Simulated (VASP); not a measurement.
# ScAg3 (Fm-3m) in VASP: single point with PBEsol

Aim: the single point of ScAg3 with PBEsol.

Program: VASP 6.6.1. These are calculated values, not measurements. Logs are shortened: lines on timing, memory, paths and dates and some standing lists are left out, and cuts for length are marked.

## 1. The cell of the first run

Symmetry: Fm-3m, No. 225, cubic system. The conventional cell has a = 6.565 Å, b = 6.565 Å, c = 6.565 Å, α = 90.00°, β = 90.00°, γ = 90.00°. Within 3.7 Å of Sc (site symmetry m-3m) lie 14 Ag at 2.84 to 3.28 Å. Within 3.7 Å of Ag (site symmetry -43m) lie 4 Sc at 2.84 Å and 10 Ag at 2.84 to 3.28 Å. Ag (site symmetry m-3m) has 8 Ag at 2.84 Å and 6 Sc at 3.28 Å within 3.7 Å.

## 2. Single point, PBEsol

The input, INCAR:

```
ALGO = Normal
EDIFF = 1E-7
ENCUT = 520
GGA = PS
ISIF = 2
ISMEAR = 0
LASPH = True
LCHARG = True
LELF = True
LREAL = False
LVHAR = True
LWAVE = False
NBANDS = 30
NELM = 100
PREC = Accurate
SIGMA = 0.05
```

The input, KPOINTS:

```
k-points
0
Gamma
  12 12 12
```

The input, POSCAR:

```
ScAg3
1.0
    0.0000000000      3.2824868844      3.2824868844
    3.2824868844      0.0000000000      3.2824868844
    3.2824868844      3.2824868844      0.0000000000
Sc Ag
1 3
Direct
    0.0000000000      0.0000000000      0.0000000000
    0.2500000000      0.2500000000      0.2500000000
    0.7500000000      0.7500000000      0.7500000000
    0.5000000000      0.5000000000      0.5000000000
```

Potentials or basis: VASP PAW PBE potentials, release 64 (Sc_sv, Ag).

Command:

```console
> cat potpaw_PBE.64/Sc_sv/POTCAR potpaw_PBE.64/Ag/POTCAR > POTCAR
> mpirun -np 1 vasp_std > vasp.out
```

OUTCAR:

```text
EDIFF = 1E-7
   ENCUT = 520
   GGA = PS
   ISIF = 2
   ISMEAR = 0
   LASPH = True
   LREAL = False
   NELM = 100
   PREC = Accurate

 ion  position               nearest neighbor table
   1  0.000  0.000  0.000-   3 2.84   3 2.84   2 2.84   2 2.84   3 2.84   2 2.84   3 2.84   2 2.84
                             4 3.28   4 3.28   4 3.28   4 3.28   4 3.28   4 3.28
   2  0.250  0.250  0.250-   1 2.84   1 2.84   4 2.84   4 2.84   4 2.84   4 2.84   1 2.84   1 2.84
                             3 3.28   3 3.28   3 3.28   3 3.28   3 3.28   3 3.28
   3  0.750  0.750  0.750-   4 2.84   4 2.84   1 2.84   1 2.84   4 2.84   1 2.84   4 2.84   1 2.84
                             2 3.28   2 3.28   2 3.28   2 3.28   2 3.28   2 3.28
   4  0.500  0.500  0.500-   2 2.84   2 2.84   3 2.84   3 2.84   3 2.84   3 2.84   2 2.84   2 2.84
                             1 3.28   1 3.28   1 3.28   1 3.28   1 3.28   1 3.28

  LATTYP: Found a face centered cubic cell.
 ALAT       =     6.5649737688

  Lattice vectors:

 A1 = (   0.0000000000,   3.2824868844,   3.2824868844)
 A2 = (   3.2824868844,   0.0000000000,   3.2824868844)
 A3 = (   3.2824868844,   3.2824868844,   0.0000000000)

Analysis of symmetry for initial positions (statically):
=====================================================================
 Subroutine PRICEL returns:
 Original cell was already a primitive cell.

 Routine SETGRP: Setting up the symmetry group for a
 face centered cubic supercell.

 Subroutine GETGRP returns: Found 48 space group operations
 (whereof 48 operations were pure point group operations)
 out of a pool of 48 trial point group operations.

The static configuration has the point symmetry O_h .

Analysis of symmetry for dynamics (positions and initial velocities):
=====================================================================
 Subroutine PRICEL returns:
 Original cell was already a primitive cell.

 Routine SETGRP: Setting up the symmetry group for a
 face centered cubic supercell.

 Subroutine GETGRP returns: Found 48 space group operations
 (whereof 48 operations were pure point group operations)
 out of a pool of 48 trial point group operations.

The dynamic configuration has the point symmetry O_h .

 Subroutine INISYM returns: Found 48 space group operations
 (whereof 48 operations are pure point group operations),
 and found     1 'primitive' translations

----------------------------------------------------------------------------------------

                                     Primitive cell

  volume of cell :      70.7358

  direct lattice vectors                    reciprocal lattice vectors
     0.000000000  3.282486884  3.282486884    -0.152323533  0.152323533  0.152323533
     3.282486884  0.000000000  3.282486884     0.152323533 -0.152323533  0.152323533
     3.282486884  3.282486884  0.000000000     0.152323533  0.152323533 -0.152323533

  length of vectors
     4.642137470  4.642137470  4.642137470     0.263832099  0.263832099  0.263832099

  position of ions in fractional coordinates (direct lattice)
     0.000000000  0.000000000  0.000000000
     0.250000000  0.250000000  0.250000000
     0.750000000  0.750000000  0.750000000
     0.500000000  0.500000000  0.500000000

  ion indices of the primitive-cell ions
   primitive index   ion index
                 1           1
                 2           2
                 3           3
                 4           4

----------------------------------------------------------------------------------------

 KPOINTS: k-points

Automatic generation of k-mesh.
 Grid dimensions read from file:
 generate k-points for:   12   12   12

 Generating k-lattice:

  Cartesian coordinates                     Fractional coordinates (reciprocal lattice)
    -0.012693628  0.012693628  0.012693628     0.083333333  0.000000000  0.000000000
     0.012693628 -0.012693628  0.012693628     0.000000000  0.083333333  0.000000000
     0.012693628  0.012693628 -0.012693628     0.000000000  0.000000000  0.083333333

  Length of vectors
     0.021986008  0.021986008  0.021986008

  Shift w.r.t. Gamma in fractional coordinates (k-lattice)
     0.000000000  0.000000000  0.000000000

 Subroutine IBZKPT returns following result:
 ===========================================

 Found     72 irreducible k-points:

 Following reciprocal coordinates:
            Coordinates               Weight
  0.000000  0.000000  0.000000      1.000000
  0.083333  0.000000  0.000000      8.000000
  0.166667  0.000000  0.000000      8.000000
  0.250000  0.000000  0.000000      8.000000
  0.333333  0.000000  0.000000      8.000000
  0.416667  0.000000  0.000000      8.000000
[... 16 lines left out ...]
  0.500000  0.166667  0.000000     24.000000
 -0.416667  0.166667  0.000000     24.000000
 [... further k-points ...]
   k-points           NKPTS =     72   k-points in BZ     NKDIM =     72   number of bands    NBANDS=     30
   number of dos      NEDOS =    301   number of ions     NIONS =      4
   total plane-waves  NPLWV =  46656
   dimension x,y,z NGX =    36 NGY =   36 NGZ =   36
   dimension x,y,z NGXF=    72 NGYF=   72 NGZF=   72
   ions per type =               1   3
   NGX,Y,Z   is equivalent  to a cutoff of  12.89, 12.89, 12.89 a.u.
   NGXF,Y,Z  is equivalent  to a cutoff of  25.78, 25.78, 25.78 a.u.
 SYSTEM =  unknown system
   PREC   = accura    normal or accurate (medium, high low for compatibility)
   ISTART =      0    job   : 0-new  1-cont  2-samecut
   ICHARG =      2    charge: 1-file 2-atom 10-const
   ISPIN  =      1    spin polarized calculation?
   LNONCOLLINEAR =      F non collinear calculations
   LSORBIT =      F    spin-orbit coupling
   LASPH  =      T    aspherical Exc in radial PAW
   ENCUT  =  520.0 eV  38.22 Ry    6.18 a.u.   8.63  8.63  8.63*2*pi/ulx,y,z
   NELM   =    100;   NELMIN=  2; NELMDL= -5     # of ELM steps
   EDIFF  = 0.1E-06   stopping-criterion for ELM
   LREAL  =      F    real-space projection
   EDIFFG = 0.1E-05   stopping-criterion for IOM
   NSW    =      0    number of steps for IOM
   IBRION =     -1    ionic relax: 0-MD 1-quasi-New 2-CG
   NFREE  =      0    steps in history (QN), initial steepest desc. (CG)
   ISIF   =      2    stress and relaxation
   ISYM   =      2    0-nonsym 1-usesym 2-fastsym
   POTIM  = 0.5000    time-step for ionic-motion
   TEBEG  =    0.0;   TEEND  =   0.0 temperature during run
   PSTRESS=    0.0 pullay stress
   NELECT =      44.0000    total number of electrons
   NUPDOWN=      -1.0000    fix difference up-down
   EMIN   =  10.00;   EMAX   =-10.00  energy-range for DOS
   EFERMI =   0.00;   METHOD = LEGACY
   ISMEAR =     0;   SIGMA  =   0.05  broadening in eV -4-tet -1-fermi 0-gaus
   EFERMI_NEDOS =   21; number of points for ismear=-14 and -15
   IALGO  =     38    algorithm
   IMIX   =      4    mixing-type and parameters
     AMIX     =   0.40;   BMIX     =  1.00
     AMIX_MAG =   1.60;   BMIX_MAG =  1.00
  volume/ion in A,a.u.               =      17.68       119.34
  Fermi-wavevector in a.u.,A,eV,Ry     =   1.397481  2.640857 26.571559  1.952954
  Thomas-Fermi vector in A             =   2.520733
   LORBIT       =      0    0 simple, 1 ext, 2 COOP (PROOUT), +10 PAW based schemes
   GGA     = PS    functional components
   LHFCALC =     F    Hartree Fock is set to
   AEXX    =    0.0000 exact exchange contribution
   IVDW    =     0    specifies the selected vdW correction
   LEPSILON=     F    determine dielectric tensor
   LRPA    =     F    only Hartree local field effects (RPA)
 non-spin polarized calculation
 Gauss-broadening in eV      SIGMA  =   0.05
  energy-cutoff  :      520.00
  volume of cell :       70.74
 maximum number of plane-waves:      1932
   NGX = 17   NGY = 17   NGZ = 17

 number of electron      44.0000001 magnetization

 Free energy of the ion-electron system (eV)
  ---------------------------------------------------
  ext. energy  EPLUGINS =         0.00000000
  ---------------------------------------------------
  free energy    TOTEN  =       -17.34628505 eV

  energy without entropy =      -17.34437576  energy(sigma->0) =      -17.34533041

 E-fermi :   7.6430     XC(G=0): -12.0303

 val. band max:        7.5961238872   @ k =   0.5000   0.4167   0.0000
 cond. band min:       7.6591460842   @ k =   0.3333   0.2500   0.0000
 fundamental gap:      0.0630221969
 Fermi energy:         7.6430332683

 k-point     1 :       0.0000    0.0000    0.0000
  band No.  band energies     occupation
      1     -42.1662      2.00000
      2     -20.8877      2.00000
      3     -20.8877      2.00000
      4     -20.8877      2.00000
      5       0.0860      2.00000
      6       1.3996      2.00000
[... 22 lines left out ...]
     29      13.5605      0.00000
     30      14.7066      0.00000

 k-point     2 :       0.0833    0.0000    0.0000
  band No.  band energies     occupation
      1     -42.1661      2.00000
      2     -20.8883      2.00000
      3     -20.8878      2.00000
      4     -20.8878      2.00000
      5       0.1717      2.00000
      6       1.4339      2.00000
[... 22 lines left out ...]
     29      13.5783      0.00000
     30      14.3508      0.00000

 k-point     3 :       0.1667    0.0000    0.0000
  band No.  band energies     occupation
      1     -42.1660      2.00000
      2     -20.8898      2.00000
      3     -20.8879      2.00000
      4     -20.8879      2.00000
      5       0.4207      2.00000
      6       1.5331      2.00000
[... 22 lines left out ...]
     29      13.5768      0.00000
     30      14.1437      0.00000

 k-point     4 :       0.2500    0.0000    0.0000
  band No.  band energies     occupation
      1     -42.1659      2.00000
      2     -20.8919      2.00000
      3     -20.8881      2.00000
      4     -20.8881      2.00000
      5       0.8062      2.00000
      6       1.6868      2.00000
[... 616 lines left out ...]
     29      13.0257      0.00000
     30      15.3788      0.00000

 k-point    23 :       0.5000    0.1667    0.0000
  band No.  band energies     occupation
      1     -42.1655      2.00000
      2     -20.8950      2.00000
      3     -20.8897      2.00000
      4     -20.8886      2.00000
      5       1.7612      2.00000
      6       1.8106      2.00000
[... 22 lines left out ...]
     29      12.9462      0.00000
     30      15.2821      0.00000

 k-point    24 :      -0.4167    0.1667    0.0000
  band No.  band energies     occupation
      1     -42.1655      2.00000
      2     -20.8950      2.00000
      3     -20.8899      2.00000
      4     -20.8885      2.00000
      5       1.7232      2.00000
      6       1.8593      2.00000
[... 22 lines left out ...]
     29      12.9010      0.00000
     30      15.1386      0.00000

 [... further k-points ...]

------------------------ aborting loop because EDIFF is reached ----------------------------------------

  FORCE on cell =-STRESS in cart. coord.  units (eV):
  Direction    XX          YY          ZZ          XY          YZ          ZX
  --------------------------------------------------------------------------------------
  -------------------------------------------------------------------------------------
  Total       -0.0206121     -0.0206121     -0.0206121     -0.0000000     -0.0000000      0.0000000
  in kB       -0.4668671     -0.4668671     -0.4668671     -0.0000000     -0.0000000      0.0000000
  external PRESSURE =      -0.4668671 kB  Pullay stress =       0.0000000 kB

 VOLUME and BASIS-vectors are now :
 -----------------------------------------------------------------------------
  energy-cutoff  :      520.00
  volume of cell :       70.74
      direct lattice vectors                 reciprocal lattice vectors
     0.000000000  3.282486884  3.282486884    -0.152323533  0.152323533  0.152323533
     3.282486884  0.000000000  3.282486884     0.152323533 -0.152323533  0.152323533
     3.282486884  3.282486884  0.000000000     0.152323533  0.152323533 -0.152323533

 POSITION                                       TOTAL-FORCE (eV/Angst)
 -----------------------------------------------------------------------------------
      0.00000      0.00000      0.00000        -0.000000     -0.000000     -0.000000
      1.64124      1.64124      1.64124         0.000000      0.000000      0.000000
      4.92373      4.92373      4.92373        -0.000000     -0.000000     -0.000000
      3.28249      3.28249      3.28249        -0.000000     -0.000000     -0.000000
 -----------------------------------------------------------------------------------
    total drift:                                0.000000      0.000000      0.000000

  FREE ENERGIE OF THE ION-ELECTRON SYSTEM (eV)
  ---------------------------------------------------
  free  energy   TOTEN  =       -17.3462850488 eV

  energy  without entropy=      -17.3443757641  energy(sigma->0) =      -17.34533041
```

Wall time 4.2 min (1 thread of Intel Xeon 8259CL, shared host); peak memory 0.29 GiB.

Results:

```
Free energy            : -17.3463 eV
Pressure               : 0.0 GPa
Band gap on the k mesh : zero (bands 22 and 23 overlap by 2.10 eV)
```

Caveat: the PAW data sets were made with another functional, which shifts forces and pressure a little.
